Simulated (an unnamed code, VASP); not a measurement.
**Si2Ni in two plane-wave programs**

Wanted: the spread between two codes on one cell, functional and k mesh. Of the first pair: The structure shown is the start of the unnamed-code relaxation below; VASP solves that cell, so the two are compared at the walk's first step.

Method: plane waves, with VASP 6.6.1 beside it; PBEsol, in the unnamed code.

## Step 1: Set-up

The structure is orthorhombic, space group Immm (No. 71). The conventional cell has a = 3.815 Å, b = 3.887 Å, c = 5.347 Å, α = 90.00°, β = 90.00°, γ = 90.00°. Si has 4 Ni at 2.33 to 2.36 Å nearest. Ni has 8 Si at 2.33 to 2.36 Å nearest. Farther neighbours are not listed.

## Step 2: unnamed code: relaxation, PBEsol

The unnamed code runs on its PAW soft_1 files.

The two programs are compared at the cell with which this relaxation starts, whose forces are those of its first step.

input.yaml reads:

```yaml
crystal:
  lattice:
    - [0.0255813198, 2.7231082565, 2.6733516694]
    - [2.7231082565, 0.0255813198, 2.6733516694]
    - [2.7486895763, 2.7486895763, 0.0]
  atoms:
    - { symbol: Si, position: [0.2489471983, 0.2489471983, 0.2510528017] }
    - { symbol: Si, position: [0.7510528017, 0.7510528017, 0.7489471983] }
    - { symbol: Ni, position: [0.0, 0.0, 0.0] }
  conventional_axes: [[0, 0, 1], [1, -1, 0], [1, 1, -1]]
kpoints:
  mp_grid: { grid: [16, 16, 16] }
hamiltonian:
  xc: pbesol
  pseudopotentials: { kind: paw, paw: { folder: soft_1 }, xc_functional: pbe }
scf:
  occupations: { method: methfessel_paxton, width: 0.2 }
output:
  forces: true
  stress: true
  eigenvalues: true
relax:
  adjacent_minimum: "off"
  f_tol: 0.001
  max_steps: 60
  cell: { stress_tol: 0.01, fix: [a, angles] }
```

The run is started by

```sh
$ dft run input.yaml --threads 4 --pin off --max-ram 10240MiB --backend cpu --events-out ev --progress --plain --runs-dir out
```

Numbers of over 12 decimals in the logs are rounded to 6 here.

What it wrote:

```text
Engine: dft, aarch64-unknown-linux-gnu
Pseudopotentials: kind: paw
Pseudopotential: Si, paw, valence charge 4, recommended cutoff 420 eV (normal), soft_1/Si.paw
Pseudopotential: Ni, paw, valence charge 18, recommended cutoff 420 eV (normal), soft_1/Ni.paw
Functional definition: PBEsol
  exchange = pbesol_x
  correlation = pbesol_c
Crystal: 3 atoms, lattice volume = 39.644 Å³
Basis set: ecut = 420 eV, 765 PW (Γ), exchange–correlation on 54×54×54 points (8 copies of the dense FFT grid, shifted against one another)
Bands: 17, of which v1, the nominal top of the filled ones, is band 13 counted from 1 (12 counted from 0)
Symmetry: 8 space group operations
Space group: Immm (ITA 71), of the structure as read, at distance tolerance 3.4e-5 Å
k-points: 621 of 4096
Non-local potential: Si, projectors of the file, l = 0: 2, l = 1: 2, l = 2: 1
Non-local potential: Ni, projectors of the file, l = 0: 3, l = 1: 2, l = 2: 3, l = 3: 1
PAW form: soft (Blöchl's): semilocal exchange-correlation on the pseudo side does not see the compensation charge
PAW frozen core: Si, regenerated for the run's functional, and the local potential with it (the file was generated under x = pbe(κ = 0.804, μ = 0.219515), c = pbe(β = 0.066725))
PAW frozen core: Ni, regenerated for the run's functional, and the local potential with it (the file was generated under x = pbe(κ = 0.804, μ = 0.219515), c = pbe(β = 0.066725))
PAW one-centre angular grid: Si, 110 points (default); XC on 64 Gauss nodes
PAW one-centre angular grid: Ni, 590 points (default); XC on 64 Gauss nodes
Initial density: superposition of atomic densities (chi_scale 0.1, normalization cell, long waves kept (reshape's long-wave potential 0.00 eV rms))
Initial wavefunctions: pseudopotential atomic-orbital guess
Functional: x = pbesol(κ = 0.804, μ = 0.123457), c = pbesol(β = 0.046)
SCF iter   1: F=—  HF=-7050.191663 eV  |F-HF|=—  |Δ(HF+E_count)|=         —  Δρ=8.62e-2  dr2=3.90e0  ethr=3.10e-3  ⟨swp⟩=5.4  Hψ=53743  notcnv=0
preconditioner: auto → Kerker (q_TF=auto, 2.543 Å⁻¹)  [metal: Δε(μ)=0.006 eV  Ē_g=8.816 eV  σ=0.200 eV  W_gap=0.03  n_scr=14 (ndim 8)  ℏωp=25.0 eV  f_vac=0.000  D(μ)=0.79/eV (n_scr^D=0)]
SCF iter   2: F=—  HF=-7049.667300 eV  |F-HF|=—  |Δ(HF+E_count)|=   5.24e-1  S|Δr|=    0.00e0  Δρ=3.89e-2  dr2=1.08e0  ethr=3.10e-3  ⟨swp⟩=2.5  Hψ=19411  notcnv=0  defer=14
SCF iter   3: F=—  HF=-7049.355082 eV  |F-HF|=—  |Δ(HF+E_count)|=   3.12e-1  S|Δr|=    0.00e0  Δρ=2.36e-2  dr2=2.38e-1  ethr=3.10e-3  ⟨swp⟩=2.8  Hψ=20351  notcnv=0  defer=14
SCF iter   4: F=—  HF=-7049.318780 eV  |F-HF|=—  |Δ(HF+E_count)|=   3.63e-2  S|Δr|=    0.00e0  Δρ=9.91e-3  dr2=2.90e-2  ethr=9.16e-4  ⟨swp⟩=2.0  Hψ=17593  notcnv=0  defer=11
SCF iter   5: F=—  HF=-7049.318339 eV  |F-HF|=—  |Δ(HF+E_count)|=   4.41e-4  S|Δr|=    0.00e0  Δρ=4.87e-3  dr2=8.53e-3  ethr=1.11e-4  ⟨swp⟩=2.3  Hψ=14692  notcnv=0  defer=8
SCF iter   6: F=—  HF=-7049.317865 eV  |F-HF|=—  |Δ(HF+E_count)|=   4.74e-4  S|Δr|=    0.00e0  Δρ=2.37e-3  dr2=2.17e-3  ethr=3.28e-5  ⟨swp⟩=1.0  Hψ=10549  notcnv=0  defer=8
SCF iter   7: F=—  HF=-7049.317659 eV  |F-HF|=—  |Δ(HF+E_count)|=   2.06e-4  S|Δr|=    0.00e0  Δρ=3.78e-4  dr2=6.03e-5  ethr=8.33e-6  ⟨swp⟩=1.0  Hψ=10582  notcnv=0  defer=8
SCF iter   8: F=—  HF=-7049.317671 eV  |F-HF|=—  |Δ(HF+E_count)|=   1.16e-5  S|Δr|=    0.00e0  Δρ=3.01e-5  dr2=4.33e-7  ethr=2.32e-7  ⟨swp⟩=2.5  Hψ=15747  notcnv=0  defer=8
SCF iter   9: F=-7049.317671 eV  HF=-7049.317671 eV  |F-HF|=1.12e-8  |Δ(HF+E_count)|=   6.59e-8  S|Δr|=    0.00e0  Δρ=7.33e-6  dr2=1.87e-8  ethr=3.85e-10  ⟨swp⟩=6.1  Hψ=52181  notcnv=0
SCF 1 converged in 9 iterations: F = -7049.317671 eV  dr2 = 1.87e-8
  greatest PAW one-centre occupation: 1.000 electrons in one spin orbital (limit 2), on the Ni atom at site 2 (counted from 0), in its partial waves of l = 1
relax step   1: F+E_penalty+E_count = -7049.31767067 eV  Δ(F+E_penalty+E_count) = +0.000e0 eV  max|allowed force component| = 7.107e-2 eV/Å  Δτ_max = 0.0000 Å  P = -1.943 GPa  Ω = 39.644 Å³  fix = [a, alpha, beta, gamma]  reactions: a -3.959 GPa  (9 SCF iters, dr2 threshold 1.00e-7 eV, accepted)
[...]
relax step   3: F+E_penalty+E_count = -7049.31934770 eV  Δ(F+E_penalty+E_count) = -5.472e-4 eV  max|allowed force component| = 5.417e-3 eV/Å  Δτ_max = 0.0035 Å  P = -0.870 GPa  Ω = 39.364 Å³  energy of the carried Pulay correction = +5.624e-5 eV  fix = [a, alpha, beta, gamma]  reactions: a -2.646 GPa  (5 SCF iters, dr2 threshold 3.00e-7 eV, accepted)
[...]
relax step   4: F+E_penalty+E_count = -7049.31935580 eV  Δ(F+E_penalty+E_count) = -8.100e-6 eV  max|allowed force component| = 1.028e-4 eV/Å  Δτ_max = 0.0008 Å  P = -0.895 GPa  Ω = 39.370 Å³  energy of the carried Pulay correction = +5.510e-5 eV  fix = [a, alpha, beta, gamma]  reactions: a -2.670 GPa  (4 SCF iters, dr2 threshold 6.81e-9 eV, accepted)
[...]
relax step   5: F+E_penalty+E_count = -7049.31935633 eV  Δ(F+E_penalty+E_count) = -5.322e-7 eV  max|allowed force component| = 1.090e-5 eV/Å  Δτ_max = 0.0000 Å  P = -0.887 GPa  Ω = 39.368 Å³  energy of the carried Pulay correction = +5.553e-5 eV  fix = [a, alpha, beta, gamma]  reactions: a -2.661 GPa  (5 SCF iters, dr2 threshold 3.55e-10 eV, accepted)
[...]
relax step   6: F+E_penalty+E_count = -7049.31930184 eV  Δ(F+E_penalty+E_count) = +5.450e-5 eV  max|allowed force component| = 1.322e-5 eV/Å  Δτ_max = 0.0000 Å  P = -0.887 GPa  Ω = 39.368 Å³  fix = [a, alpha, beta, gamma]  reactions: a -2.662 GPa  stress off target by 1.57e-3 GPa on what of the cell is left free  SCF on the basis re-selected at this cell (its energy is not comparable with the rows above)  (5 SCF iters)
basis re-selected at this cell: Δ(F+E_penalty+E_count) = +5.450e-5 eV, ΔP = +0.000 GPa vs the last step (what re-selecting the basis moved, of the pressure what is left beyond the Pulay correction that the steps carried, after the strain that the cell walked since its last selection, with what the two solves' SCF thresholds leave and, on support functions, any second-order correction that the steps lacked; it is no m [...]
SCF converged after 5 iterations
Stability not checked: this state was not tested for a lower state beside it, because cold or Methfessel-Paxton smearing, or corrected tetrahedra, fill the levels in a way that the test cannot read (fill_not_monotonic; see scf.lower_state_search)
Free energy (F): -7049.319302 eV
Harris-Foulkes:  -7049.319302 eV  (|F-HF|=3.64e-12)
Internal energy: -7049.319030 eV  (E = F + TS)
E sigma→0 (E₀):  -7049.319234 eV
Entropy (-TS):   -0.000272 eV (-0.091 meV/atom)
Fermi energy:    13.160587 eV
--- Per-component energies (eV) ---
  E_band       = -346.299388
  E_kinetic    = 429.647849
  E_local      = -4201.951501  (includes V_loc(G=0)·N_el)
  E_nonlocal   = -75.405840
  E_hartree    = 2171.493826
  E_xc         = -228.382420
  E_vxc        = -246.881575  (∫ρ·V_xc dr)
  E_paw        = -2614.213062  (= ΣΔE_a)
  E_vpaw       = -594.696869  (= ΣTr[D̂ρ^β])
  E_aug_tail   = 0.000953  (compensation charges beyond the density's cutoff)
  E_ewald      = -2530.769245
  E_core_change = 0.260411  (= ΣΔE_core)
  E_smearing   = -0.000272  (= −TS)
  E_closure    = 0.000000  (closes the sum)
  Σ components = -7049.319302   (vs F -7049.319302, Δ=0.00e0)
--- Forces (eV/Å), atoms counted from 1 ---
  atom   1  Si     0.00000000    -0.00000000    -0.00001322
  atom   2  Si    -0.00000000     0.00000000     0.00001322
  atom   3  Ni     0.00000000     0.00000000     0.00000000
  max |Σ_I F_I| component: 1.73e-18 eV/Å
--- Stress (GPa, compression-positive) ---
       -1.330187      -1.331760       0.000000
       -1.331760      -1.330187      -0.000000
        0.000000      -0.000000       0.000766
  P = ⅓ Tr σ = -0.8865 GPa (-8.865 kbar)
--- Band table (eV; the first three rows and the last of 621) ---
  k-point 0: bands = [... 9 lower, 9.6674, 12.8938, 14.6676, 14.9178, 15.1008, 15.1276, 15.4552, 15.5872]
  k-point 1: bands = [... 9 lower, 9.6557, 12.7981, 14.0145, 14.5097, 14.6718, 15.7260, 15.8777, 16.2402]
  k-point 2: bands = [... 9 lower, 9.6257, 12.2068, 13.7261, 14.0674, 14.1290, 16.1579, 16.1713, 17.1172]
  k-point 620: bands = [... 9 lower, 9.5175, 9.5641, 9.7390, 10.0363, 12.6459, 14.4210, 20.9557, 21.3794]
--- Relaxed structure (5 steps of the walk, 5 accepted, 1 SCFs on fresh bases) ---
  F+E_penalty+E_count = -7049.31930184 eV   max|allowed force component| = 1.322e-5 eV/Å   (the final SCF, on the basis selected at the relaxed cell)
  cell:  # Å, volume = 39.3678 Å³
    - [0.025035, 2.723655, 2.653652]
    - [2.723655, 0.025035, 2.653652]
    - [2.748690, 2.748690, -1.6823480543507021e-18]
  atoms:
    - { symbol: Si, position: [0.247892, 0.247892, 0.252108] }
    - { symbol: Si, position: [0.752108, 0.752108, 0.747892] }
    - { symbol: Ni, position: [0, 0, 0] }
```

Wall time 28 s (4 threads of Arm Neoverse V2, shared host); peak memory 0.69 GiB.

## Step 3: VASP: single point, PBEsol, start cell, pair 1

The same cell, functional, mesh and smearing now go to VASP, with its own data sets.

Lines of VASP's logs that name or quote its potential files are left out.

INCAR reads:

```
SYSTEM = Si2Ni
PREC = Accurate
ENCUT = 520
EDIFF = 1E-06
NELM = 120
ISMEAR = 1
SIGMA = 0.2
LREAL = .FALSE.
ALGO = Normal
GGA = PS
NBANDS = 15
LASPH = .TRUE.
LORBIT = 11
LWAVE = .FALSE.
LCHARG = .FALSE.
ISIF = 2
GGA_COMPAT = .FALSE.
KPAR = 2
```

POSCAR reads:

```
Si2Ni
1.0
    0.0255810000      2.7231080000      2.6733520000
    2.7231080000      0.0255810000      2.6733520000
    2.7486900000      2.7486900000      0.0000000000
Si Ni
2 1
Direct
    0.2489472019      0.2489472019      0.2510527981
    0.7510527981      0.7510527981      0.7489472019
    0.0000000000      0.0000000000      0.0000000000
```

KPOINTS reads:

```
Automatic mesh
0
Gamma
16 16 16
0 0 0
```

Potentials, in the order of the species: Si and Ni (PBE family, release 64).

The run is started by

```sh
$ mpirun -np 2 vasp_std
```

What it wrote:

```text
[banner, memory and clock lines left out]
running    2 mpi-ranks, on    1 nodes
 distrk:  each k-point on    1 cores,    2 groups
 distr:  one band on    1 cores,    1 groups

 POSCAR found type information on POSCAR SiNi
 POSCAR found :  2 types and       3 ions
|                                                                             |
|               ----> ADVICE to this user running VASP <----                  |
|                                                                             |
|     You enforced a specific xc type in the INCAR file but a different       |
|     [... a line on the potential file left out ...]
|     I HOPE YOU KNOW WHAT YOU ARE DOING!                                     |
|                                                                             |

 LDA part: xc-table for (Slater+PW92), standard interpolation
 POSCAR, INCAR and KPOINTS ok, starting setup
 FFT: planning ... GRIDC
 FFT: planning ... GRID_SOFT
 FFT: planning ... GRID
 WAVECAR not read
 entering main loop
       N       E                     dE             d eps       ncg     rms          rms(c)
DAV:   1     0.655655000519E+02    0.65566E+02   -0.78538E+03 18718   0.122E+03
DAV:   2    -0.175562991578E+02   -0.83122E+02   -0.76486E+02 19946   0.226E+02
DAV:   3    -0.211792865585E+02   -0.36230E+01   -0.35448E+01 24255   0.518E+01
DAV:   4    -0.212416531724E+02   -0.62367E-01   -0.62290E-01 22179   0.640E+00
DAV:   5    -0.212432497537E+02   -0.15966E-02   -0.15964E-02 24573   0.110E+00    0.172E+01
DAV:   6    -0.263634340622E+02   -0.51202E+01   -0.48392E+01 20020   0.167E+02    0.260E+01
DAV:   7    -0.191396225670E+02    0.72238E+01   -0.14472E+01 23364   0.103E+02    0.412E+00
DAV:   8    -0.190230380219E+02    0.11658E+00   -0.20525E+00 26745   0.232E+01    0.267E+00
DAV:   9    -0.189765187472E+02    0.46519E-01   -0.28944E-01 23113   0.973E+00    0.702E-01
DAV:  10    -0.189736368301E+02    0.28819E-02   -0.10649E-02 26246   0.212E+00    0.311E-01
DAV:  11    -0.189734356884E+02    0.20114E-03   -0.11594E-03 29054   0.366E-01    0.574E-02
DAV:  12    -0.189734543701E+02   -0.18682E-04   -0.43725E-05 22693   0.674E-02    0.267E-02
DAV:  13    -0.189734488920E+02    0.54781E-05   -0.16726E-05 24721   0.102E-01    0.516E-03
DAV:  14    -0.189734489013E+02   -0.93257E-08   -0.14392E-06 14515   0.103E-02
   1 F= -.18973449E+02 E0= -.18973293E+02  d E =-.467523E-03
```

Parts of OUTCAR (step 3):

```text
ion  position               nearest neighbor table
   1  0.249  0.249  0.251-   3 2.33   3 2.33   3 2.36   3 2.36   2 2.66   2 2.68   2 2.72   2 2.72
                             2 2.72   2 2.72
   2  0.751  0.751  0.749-   3 2.33   3 2.33   3 2.36   3 2.36   1 2.66   1 2.68   1 2.72   1 2.72
                             1 2.72   1 2.72
   3  0.000  0.000  0.000-   2 2.33   2 2.33   1 2.33   1 2.33   1 2.36   2 2.36   2 2.36   1 2.36

  LATTYP: Found a body centered orthorhombic cell.
 ALAT       =     3.8148792683
 B/A-ratio  =     1.0189666313
 C/A-ratio  =     1.4015395047

 Subroutine GETGRP returns: Found  8 space group operations
 (whereof  8 operations were pure point group operations)

The static configuration has the point symmetry D_2h.

 Found    621 irreducible k-points:

   k-points           NKPTS =    621   k-points in BZ     NKDIM =    621   number of bands    NBANDS=     15

   dimension x,y,z NGX =    28 NGY =   28 NGZ =   30
   dimension x,y,z NGXF=    56 NGYF=   56 NGZF=   60

   ENCUT  =  520.0 eV  38.22 Ry    6.18 a.u.   7.10  7.10  7.23*2*pi/ulx,y,z

   NELECT =      18.0000    total number of electrons

 k-points in reciprocal lattice and weights: Automatic mesh
   0.00000000  0.00000000  0.00000000       0.000
   0.06250000  0.00000000  0.00000000       0.001
   0.12500000  0.00000000  0.00000000       0.001
   0.18750000  0.00000000  0.00000000       0.001
   0.25000000  0.00000000  0.00000000       0.001
   0.31250000  0.00000000  0.00000000       0.001
   0.37500000  0.00000000  0.00000000       0.001
   0.43750000  0.00000000  0.00000000       0.001
   0.50000000  0.00000000  0.00000000       0.000
[...]
0.25000000  0.25000000  0.50000000       0.000
  -0.25000000  0.25000000  0.50000000       0.000

 average (electrostatic) potential at core
       1 -79.6971       2 -79.6971       3 -82.1681

 E-fermi :  10.2913

 k-point     1 :       0.0000    0.0000    0.0000
  band No.  band energies     occupation
    ...
      3       5.1094      2.00000
      4       5.1635      2.00000
      5       6.7812      2.00000
      6       6.8306      2.00000
      7       9.9959      2.05735
      8      11.8523     -0.00000
      9      11.9968     -0.00000
     10      12.1901     -0.00000
     11      12.3661     -0.00000
     12      12.6360     -0.00000
    ...

 k-point     2 :       0.0625    0.0000    0.0000
  band No.  band energies     occupation
    ...
      3       5.1275      2.00000
      4       5.1390      2.00000
      5       6.7690      2.00000
      6       6.8188      2.00000
      7       9.9673      2.04431
      8      11.2648     -0.00000
      9      11.5873     -0.00000
     10      11.6778     -0.00000
     11      12.7882     -0.00000
     12      12.9715     -0.00000
    ...

 k-point     3 :       0.1250    0.0000    0.0000
  band No.  band energies     occupation
    ...
      3       5.1790      2.00000
      4       5.1837      2.00000
      5       6.7383      2.00000
      6       6.7888      2.00000
      7       9.5127      2.00000
      8      10.8349     -0.00083
      9      11.0666     -0.00000
     10      11.2084     -0.00000
     11      13.1764     -0.00000
     12      13.2839     -0.00000
    ...

  Total       -0.5244981     -0.5244981     -0.3094291     -0.4261422      0.0000001      0.0000001
  in kB      -21.1971190    -21.1971190    -12.5052991    -17.2221537      0.0000023      0.0000023
  external PRESSURE =     -18.2998457 kB  Pullay stress =       0.0000000 kB

  energy-cutoff  :      520.00
  volume of cell :       39.64
      direct lattice vectors                 reciprocal lattice vectors
     0.025581000  2.723108000  2.673352000    -0.185354957  0.185354957  0.187031113
     2.723108000  0.025581000  2.673352000     0.185354957 -0.185354957  0.187031113
     2.748690000  2.748690000  0.000000000     0.181904835  0.181904835 -0.187031045

 POSITION                                       TOTAL-FORCE (eV/Angst)
 -----------------------------------------------------------------------------------
      1.37434      1.37434      1.33105         0.000000      0.000000     -0.073466
      4.12303      4.12303      4.01566        -0.000000     -0.000000      0.073466
      0.00000      0.00000      0.00000         0.000000     -0.000000     -0.000000
 -----------------------------------------------------------------------------------
    total drift:                                0.000000      0.000000      0.000000

  FREE ENERGIE OF THE ION-ELECTRON SYSTEM (eV)
  ---------------------------------------------------
  free  energy   TOTEN  =       -18.9734489013 eV

  energy  without entropy=      -18.9729813779  energy(sigma->0) =      -18.97329306

 total charge
# of ion       s       p       d       tot
------------------------------------------
    1        0.741   0.840   0.000   1.581
    2        0.741   0.840   0.000   1.581
    3        0.563   0.801   8.454   9.818
--------------------------------------------------
tot          2.045   2.481   8.454  12.980

[... 3 further parts left out ...]
```

This run has no spin polarisation, so a moment on Ni, if there is one, isn't seen. The PAW data sets were made with PBE, which is usual practice but a small mismatch for other functionals.

## Step 4: Comparison

Known differences besides the potentials themselves: the data sets hold 26 valence electrons in the unnamed code (on its PAW soft_1 files) and 18 in VASP; the cutoff is 420 eV in the unnamed code and 520 eV in VASP; the unnamed code makes its cores anew for this functional, VASP keeps those of its PBE data sets. Total energies have different zeros and are not compared.

Forces (eV/Å; atoms numbered as in POSCAR):

| atom | unnamed code x, y, z | VASP x, y, z |
| --- | --- | --- |
| Si1 | 0.000, 0.000, -0.071 | 0.000, 0.000, -0.073 |
| Si2 | 0.000, 0.000, 0.071 | 0.000, 0.000, 0.073 |
| Ni3 | 0.000, 0.000, 0.000 | 0.000, 0.000, 0.000 |

The forces differ by 1.1 meV/Å r.m.s., which is 3.3 % of the r.m.s. force of 0.035 eV/Å (both taken over all components).

## Step 5: unnamed code: relaxation, PBEsol

This run makes the geometry at which the two programs are then compared. The cell compared in this pair holds 39.37 Å³, against 39.64 Å³ for the pair before.

The structure compared here is the end of the unnamed-code relaxation.

This is the run of step 2 again, met here at its other cell.

(Continued in part 2 of 2.)

[Lines on the potential files, build, host, timing and source positions are cut from VASP's logs without a mark.]

[Logs are printed without paths, hosts, clocks, repeated set-up lines and the standing remarks that a program may print on its own settings, such as how far it seeks lower states.]

[Hosts, paths, dates, database ids (printed as entryN), source tags and the programs' standing remarks are cut or masked in the printed files.]

[VASP runs that did not converge can be left out without a line of their own.]
